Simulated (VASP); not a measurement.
# LaNi2As2: structure and properties in VASP, part 14 of 15

Aim: relax LaNi2As2 with PBEsol + U, compute its properties on that cell and hold them against experiment. The start is a computed cell from the Materials Project.

VASP 6.6.1, plane waves and PAW; the level of theory is named at each step.

Still holding for the runs below: This run allows spin, but its moments start at zero, where symmetry between the spins tends to hold them, which is where the search above led. Its electron count is odd, so without a moment it is a metal by construction. A U on the itinerant d states of such a compound is hard to justify; it moves the bands at the Fermi level.

So far. Step 20 (Volume scan with PBEsol + U, volume scale 1.06): The pressure falls from -4.80 to -6.82 GPa. The parabola predicted -6.75 GPa, +0.07 GPa off. Step 22 (Fit for PBEsol + U): The fit over cells of fixed shape and fractional positions puts the volume +0.34 % from the relaxed one. At a finite cutoff and mesh the minimum of the energy and the zero of the stress don't quite coincide, and the relaxation stops at a threshold. The relaxed cell has a = 4.084, c = 9.779 Å (conventional setting).

### Step 23. Electric field gradients (PBEsol + U)

This step: PBEsol, DFT+U (Ni d 4 eV), zero-moment start; plane waves and PAW (La, Ni, As) (VASP 6.6.1).

Field gradients probe how far the charge around each nucleus departs from cubic symmetry; LASPH keeps the non-spherical terms inside the spheres.

The input, INCAR:

```
SYSTEM = LaNi2As2
PREC = Accurate
ENCUT = 400
EDIFF = 1E-07
NELM = 150
ISMEAR = 1
SIGMA = 0.2
LREAL = .FALSE.
ALGO = Normal
GGA = PS
NBANDS = 29
ISPIN = 2
MAGMOM = 0 -0 -0 0 0
LDAU = .TRUE.
LDAUTYPE = 2
LDAUL = -1 2 -1
LDAUU = 0 4 0
LDAUJ = 0 0 0
LDAUPRINT = 1
LASPH = .TRUE.
LMAXMIX = 6
AMIX = 0.2
BMIX = 1E-04
AMIX_MAG = 0.8
BMIX_MAG = 1E-04
LORBIT = 11
LWAVE = .FALSE.
LCHARG = .FALSE.
KPAR = 8
LEFG = .TRUE.
```

The input, POSCAR:

```
LaNi2As2
1.0
   -2.0421749731      2.0421749731      4.8893766889
    2.0421749731     -2.0421749731      4.8893766889
    2.0421749731      2.0421749731     -4.8893766889
La Ni As
1 2 2
Direct
    0.0000000000      0.0000000000      0.0000000000
    0.2500000000      0.7500000000      0.5000000000
    0.7500000000      0.2500000000      0.5000000000
    0.6364133079      0.6364133079      0.0000000000
    0.3635866921      0.3635866921      0.0000000000
```

The input, KPOINTS:

```
Automatic mesh
0
Gamma
8 8 8
0 0 0
```

The projector-augmented-wave data sets are La, Ni and As (PBE family, release 64).

Started as:

```bash
$ mpirun -np 8 vasp_std
```

The log of the run:

```text
[... set-up lines as in an earlier step ...]
 entering main loop
       N       E                     dE             d eps       ncg     rms          rms(c)
[... 15 cycles as in an earlier step ...]
DAV:  16    -0.275748153391E+02   -0.75166E-05   -0.51976E-05 13384   0.556E-02    0.202E-02
DAV:  17    -0.275748197818E+02   -0.44427E-05   -0.24643E-05 10706   0.264E-02    0.212E-02
DAV:  18    -0.275748121480E+02    0.76338E-05   -0.31889E-05 12778   0.612E-02    0.547E-03
DAV:  19    -0.275748128638E+02   -0.71582E-06   -0.36013E-06 11312   0.103E-02    0.351E-03
DAV:  20    -0.275748129482E+02   -0.84367E-07   -0.52130E-07 11141   0.414E-03
ion   1
     0.0000000    -0.0000000     0.0000000     0.0783782    -0.0000000     0.0000000
     0.0000602    -0.0000000     0.0000000     0.0783782    -0.0000000     0.0000000
     0.0000829    -0.0000000     0.0000000     0.0783782    -0.0000000     0.0000000
     0.0001141    -0.0000000     0.0000000     0.0783782    -0.0000000     0.0000000
     0.0001572    -0.0000000     0.0000000     0.0783781    -0.0000000     0.0000000

     0.0000000     0.0000000     0.0000000    14.7788505     0.0000000    -0.0000000
     0.0000602     0.0000000     0.0000000    14.7733655     0.0000000    -0.0000000
     0.0000829     0.0000000     0.0000000    14.7706151     0.0000000    -0.0000000
     0.0001141     0.0000000     0.0000000    14.7663393     0.0000000    -0.0000000
     0.0001572     0.0000000     0.0000000    14.7597231     0.0000000    -0.0000000

ion   2
     0.0000000     0.0000000     0.0000000    -1.5737968     0.0000000    -0.0000000
     0.0000452     0.0000000     0.0000000    -1.5737967     0.0000000    -0.0000000
     0.0000622     0.0000000     0.0000000    -1.5737967     0.0000000    -0.0000000
     0.0000857     0.0000000     0.0000000    -1.5737967     0.0000000    -0.0000000
     0.0001180     0.0000000     0.0000000    -1.5737966     0.0000000    -0.0000000

     0.0000000     0.0000000     0.0000000   -13.8866336     0.0000000    -0.0000000
     0.0000452     0.0000000     0.0000000   -13.8864928     0.0000000    -0.0000000
     0.0000622     0.0000000     0.0000000   -13.8864021     0.0000000    -0.0000000
     0.0000857     0.0000000     0.0000000   -13.8862479     0.0000000    -0.0000000
     0.0001180     0.0000000     0.0000000   -13.8859873     0.0000000    -0.0000000

ion   3
     0.0000000     0.0000000    -0.0000000    -1.5737968     0.0000000     0.0000000
     0.0000452     0.0000000    -0.0000000    -1.5737967     0.0000000     0.0000000
     0.0000622     0.0000000    -0.0000000    -1.5737967     0.0000000     0.0000000
     0.0000857     0.0000000    -0.0000000    -1.5737967     0.0000000     0.0000000
     0.0001180     0.0000000    -0.0000000    -1.5737966     0.0000000     0.0000000

     0.0000000     0.0000000    -0.0000000   -13.8866336     0.0000000     0.0000000
     0.0000452     0.0000000    -0.0000000   -13.8864928     0.0000000     0.0000000
     0.0000622     0.0000000    -0.0000000   -13.8864021     0.0000000     0.0000000
     0.0000857     0.0000000    -0.0000000   -13.8862479     0.0000000     0.0000000
     0.0001180     0.0000000    -0.0000000   -13.8859873     0.0000000     0.0000000

ion   4
     0.0000000    -0.0000000    -0.0000000    -2.7222064    -0.0000000     0.0000000
     0.0000490    -0.0000000    -0.0000000    -2.7222063    -0.0000000     0.0000000
     0.0000675    -0.0000000    -0.0000000    -2.7222063    -0.0000000     0.0000000
     0.0000929    -0.0000000    -0.0000000    -2.7222063    -0.0000000     0.0000000
     0.0001280    -0.0000000    -0.0000000    -2.7222063    -0.0000000     0.0000000

     0.0000000    -0.0000000    -0.0000000  -124.3126367    -0.0000000     0.0000000
     0.0000490    -0.0000000    -0.0000000  -124.3077674    -0.0000000     0.0000000
     0.0000675    -0.0000000    -0.0000000  -124.3050149    -0.0000000     0.0000000
     0.0000929    -0.0000000    -0.0000000  -124.3005405    -0.0000000     0.0000000
     0.0001280    -0.0000000    -0.0000000  -124.2933027    -0.0000000     0.0000000

ion   5
     0.0000000    -0.0000000    -0.0000000    -2.7222064    -0.0000000    -0.0000000
     0.0000490    -0.0000000    -0.0000000    -2.7222063    -0.0000000    -0.0000000
     0.0000675    -0.0000000    -0.0000000    -2.7222063    -0.0000000    -0.0000000
     0.0000929    -0.0000000    -0.0000000    -2.7222063    -0.0000000    -0.0000000
     0.0001280    -0.0000000    -0.0000000    -2.7222063    -0.0000000    -0.0000000

     0.0000000    -0.0000000    -0.0000000  -124.3126367    -0.0000000    -0.0000000
     0.0000490    -0.0000000    -0.0000000  -124.3077674    -0.0000000    -0.0000000
     0.0000675    -0.0000000    -0.0000000  -124.3050149    -0.0000000    -0.0000000
     0.0000929    -0.0000000    -0.0000000  -124.3005405    -0.0000000    -0.0000000
     0.0001280    -0.0000000    -0.0000000  -124.2933027    -0.0000000    -0.0000000

   1 F= -.27574813E+02 E0= -.27575842E+02  d E =0.308839E-02  mag=    -0.0000
```

Run time: 1.7 min. Hardware: 8 MPI ranks of Intel Xeon Platinum 8259CL at 2.50GHz (Skylake/Cascade Lake), shared host; peak memory 3.3 GiB; 13 min of CPU time.

OUTCAR, selected parts (step 23):

```text
   NELECT =      41.0000    total number of electrons

atom =   2  type =  2  l = 2

 onsite density matrix

spin component  1

  0.9232 -0.0000 -0.0000 -0.0000  0.0000
 -0.0000  0.8639 -0.0000  0.0000  0.0000
 -0.0000 -0.0000  0.8785  0.0000  0.0000
 -0.0000  0.0000  0.0000  0.8639  0.0000
  0.0000  0.0000  0.0000  0.0000  0.8479

spin component  2

 occupancies and eigenvectors

  o =  0.8479  v =  0.0000  0.0000  0.0000  0.0000  0.0000  0.0000 -0.0000 -0.0000  0.0000 -1.0000      0.0000  0.0000  0.0000  0.0000  0.0000  0.0000  0.0000  0.0000  0.0000  0.0000
  o =  0.8479  v =  0.0000  0.0000  0.0000 -0.0000 -1.0000  0.0000  0.0000  0.0000  0.0000  0.0000      0.0000  0.0000  0.0000  0.0000  0.0000  0.0000  0.0000  0.0000  0.0000  0.0000
  o =  0.8639  v =  0.0000  0.8934  0.0000  0.4493 -0.0000  0.0000  0.0000  0.0000  0.0000  0.0000      0.0000  0.0000  0.0000  0.0000  0.0000  0.0000  0.0000  0.0000  0.0000  0.0000
  o =  0.8639  v =  0.0000  0.4493  0.0000 -0.8934  0.0000  0.0000  0.0000  0.0000  0.0000  0.0000      0.0000  0.0000  0.0000  0.0000  0.0000  0.0000  0.0000  0.0000  0.0000  0.0000
  o =  0.8639  v =  0.0000  0.0000  0.0000  0.0000  0.0000  0.0000  0.9615 -0.0000  0.2748  0.0000      0.0000  0.0000  0.0000  0.0000  0.0000  0.0000  0.0000  0.0000  0.0000  0.0000
  o =  0.8639  v =  0.0000  0.0000  0.0000  0.0000  0.0000  0.0000  0.2748 -0.0000 -0.9615 -0.0000      0.0000  0.0000  0.0000  0.0000  0.0000  0.0000  0.0000  0.0000  0.0000  0.0000
  o =  0.8785  v =  0.0000  0.0000  0.0000  0.0000  0.0000  0.0000  0.0000  1.0000  0.0000 -0.0000      0.0000  0.0000  0.0000  0.0000  0.0000  0.0000  0.0000  0.0000  0.0000  0.0000
  o =  0.8785  v =  0.0000 -0.0000  1.0000 -0.0000  0.0000  0.0000  0.0000  0.0000  0.0000  0.0000      0.0000  0.0000  0.0000  0.0000  0.0000  0.0000  0.0000  0.0000  0.0000  0.0000
  o =  0.9232  v =  1.0000  0.0000  0.0000  0.0000  0.0000  0.0000  0.0000  0.0000  0.0000  0.0000      0.0000  0.0000  0.0000  0.0000  0.0000  0.0000  0.0000  0.0000  0.0000  0.0000
  o =  0.9232  v =  0.0000  0.0000  0.0000  0.0000  0.0000  1.0000  0.0000  0.0000  0.0000  0.0000      0.0000  0.0000  0.0000  0.0000  0.0000  0.0000  0.0000  0.0000  0.0000  0.0000

atom =   3  type =  2  l = 2

 onsite density matrix

spin component  1

spin component  2

 occupancies and eigenvectors

  o =  0.8479  v =  0.0000  0.0000  0.0000  0.0000  0.0000  0.0000  0.0000 -0.0000  0.0000 -1.0000      0.0000  0.0000  0.0000  0.0000  0.0000  0.0000  0.0000  0.0000  0.0000  0.0000
  o =  0.8479  v =  0.0000  0.0000 -0.0000  0.0000 -1.0000  0.0000  0.0000  0.0000  0.0000  0.0000      0.0000  0.0000  0.0000  0.0000  0.0000  0.0000  0.0000  0.0000  0.0000  0.0000
  o =  0.8639  v =  0.0000  0.0086  0.0000 -1.0000 -0.0000  0.0000  0.0000  0.0000  0.0000  0.0000      0.0000  0.0000  0.0000  0.0000  0.0000  0.0000  0.0000  0.0000  0.0000  0.0000
  o =  0.8639  v =  0.0000  1.0000 -0.0000  0.0086  0.0000  0.0000  0.0000  0.0000  0.0000  0.0000      0.0000  0.0000  0.0000  0.0000  0.0000  0.0000  0.0000  0.0000  0.0000  0.0000
  o =  0.8639  v =  0.0000  0.0000  0.0000  0.0000  0.0000  0.0000 -0.9589 -0.0000  0.2837  0.0000      0.0000  0.0000  0.0000  0.0000  0.0000  0.0000  0.0000  0.0000  0.0000  0.0000
  o =  0.8639  v =  0.0000  0.0000  0.0000  0.0000  0.0000  0.0000 -0.2837 -0.0000 -0.9589 -0.0000      0.0000  0.0000  0.0000  0.0000  0.0000  0.0000  0.0000  0.0000  0.0000  0.0000
  o =  0.8785  v =  0.0000  0.0000  0.0000  0.0000  0.0000  0.0000 -0.0000  1.0000 -0.0000 -0.0000      0.0000  0.0000  0.0000  0.0000  0.0000  0.0000  0.0000  0.0000  0.0000  0.0000
  o =  0.8785  v =  0.0000  0.0000  1.0000  0.0000 -0.0000  0.0000  0.0000  0.0000  0.0000  0.0000      0.0000  0.0000  0.0000  0.0000  0.0000  0.0000  0.0000  0.0000  0.0000  0.0000
  o =  0.9232  v =  1.0000  0.0000  0.0000  0.0000  0.0000  0.0000  0.0000  0.0000  0.0000  0.0000      0.0000  0.0000  0.0000  0.0000  0.0000  0.0000  0.0000  0.0000  0.0000  0.0000
  o =  0.9232  v =  0.0000  0.0000  0.0000  0.0000  0.0000  1.0000  0.0000  0.0000  0.0000  0.0000      0.0000  0.0000  0.0000  0.0000  0.0000  0.0000  0.0000  0.0000  0.0000  0.0000

 E-fermi :   9.2308

 spin component 1
 k-point     1 :       0.0000    0.0000    0.0000
  band No.  band energies     occupation
    ...
     16       7.3579      1.00000
     17       7.3579      1.00000
     18       7.4235      1.00000
     19       7.7742      1.00000
     20       8.3575      1.00000
     21       9.7327     -0.00111
     22       9.7327     -0.00111
     23      11.0307     -0.00000
     24      11.7860     -0.00000
     25      11.8959     -0.00000
    ...

 k-point     2 :       0.1250    0.0000   -0.0000
  band No.  band energies     occupation
    ...
     16       7.2557      1.00000
     17       7.3375      1.00000
     18       7.3456      1.00000
     19       7.9609      1.00000
     20       8.3285      1.00000
     21       9.4981     -0.03382
     22       9.8122     -0.00016
     23      11.2569     -0.00000
     24      11.7835     -0.00000
     25      11.8965     -0.00000
    ...

  Total        0.0240613      0.0240613     -0.0280217      0.0000000      0.0000000      0.0000000
  in kB        0.4726398      0.4726398     -0.5504355      0.0000000      0.0000000      0.0000000
  external PRESSURE =       0.1316147 kB  Pullay stress =       0.0000000 kB

 POSITION                                       TOTAL-FORCE (eV/Angst)
 -----------------------------------------------------------------------------------
      0.00000      0.00000      0.00000         0.000000      0.000000      0.000000
      2.04217      0.00000      2.44469         0.000000      0.000000      0.000000
      0.00000      2.04217      2.44469         0.000000      0.000000      0.000000
      0.00000      0.00000      6.22333        -0.000000     -0.000000      0.001667
      0.00000      0.00000      3.55542        -0.000000     -0.000000     -0.001667
 -----------------------------------------------------------------------------------
    total drift:                                0.000000     -0.000000     -0.000000

  FREE ENERGIE OF THE ION-ELECTRON SYSTEM (eV)
  ---------------------------------------------------
  free  energy   TOTEN  =       -27.5748129482 eV

  energy  without entropy=      -27.5779013382  energy(sigma->0) =      -27.57584241

 Electric field gradients after diagonalization (V/A^2)
 (convention: |V_zz| > |V_xx| > |V_yy|)
----------------------------------------------------------------------
 ion       V_xx      V_yy      V_zz     asymmetry (V_yy - V_xx)/ V_zz
----------------------------------------------------------------------
   1       9.408     9.407   -18.815       0.000
   2      -8.329    -8.324    16.653       0.000
   3      -8.329    -8.324    16.653       0.000
   4     -78.007   -78.007   156.014       0.000
   5     -78.007   -78.007   156.014       0.000
----------------------------------------------------------------------

 magnetization (x)
# of ion       s       p       d       f       tot
--------------------------------------------------
    1        0.000  -0.000  -0.000   0.000  -0.000
    2       -0.000   0.000  -0.000   0.000  -0.000
    3       -0.000   0.000  -0.000   0.000  -0.000
    4       -0.000  -0.000   0.000   0.000  -0.000
    5       -0.000  -0.000   0.000   0.000  -0.000
--------------------------------------------------
tot          0.000  -0.000  -0.000   0.000  -0.000

[... 9 parts as in an earlier step ...]

[... 11 further parts left out ...]
```

Numbers from this step:

```
SCF cycles              : 20
free energy (TOTEN)     : -27.57 eV
energy at zero smearing : -27.58 eV
Fermi energy            : 9.231 eV
pressure                : 0.01316 GPa
```

Electric field gradients, by row:

```tsv
atom	Vxx (V/Å²)	Vyy (V/Å²)	Vzz (V/Å²)	asymmetry
La1	9.408	9.407	-18.82	0
Ni2	-8.329	-8.324	16.65	0
Ni3	-8.329	-8.324	16.65	0
As4	-78.01	-78.01	156	0
As5	-78.01	-78.01	156	0
```

The largest gradient, 156.01 V/Å², sits on As4 and like sites; times the quadrupole moment of a nucleus that has one, it gives the coupling that NMR and NQR see.

(Part 14 of 15 ends here.)

[Lines on the potential files, build, host, timing and source positions are cut from VASP's logs without a mark.]

[Logs are printed without paths, hosts, clocks, repeated set-up lines and the standing remarks that a program may print on its own settings, such as how far it seeks lower states.]

[Hosts, paths, dates, database ids (printed as entryN), source tags and the programs' standing remarks are cut or masked in the printed files.]

[A measured line is paired with the nearest computed mode of its activity, which favours agreement.]

[In band tables of VASP the shares of atoms and orbitals are scaled to a sum of 1 inside the atoms' spheres.]
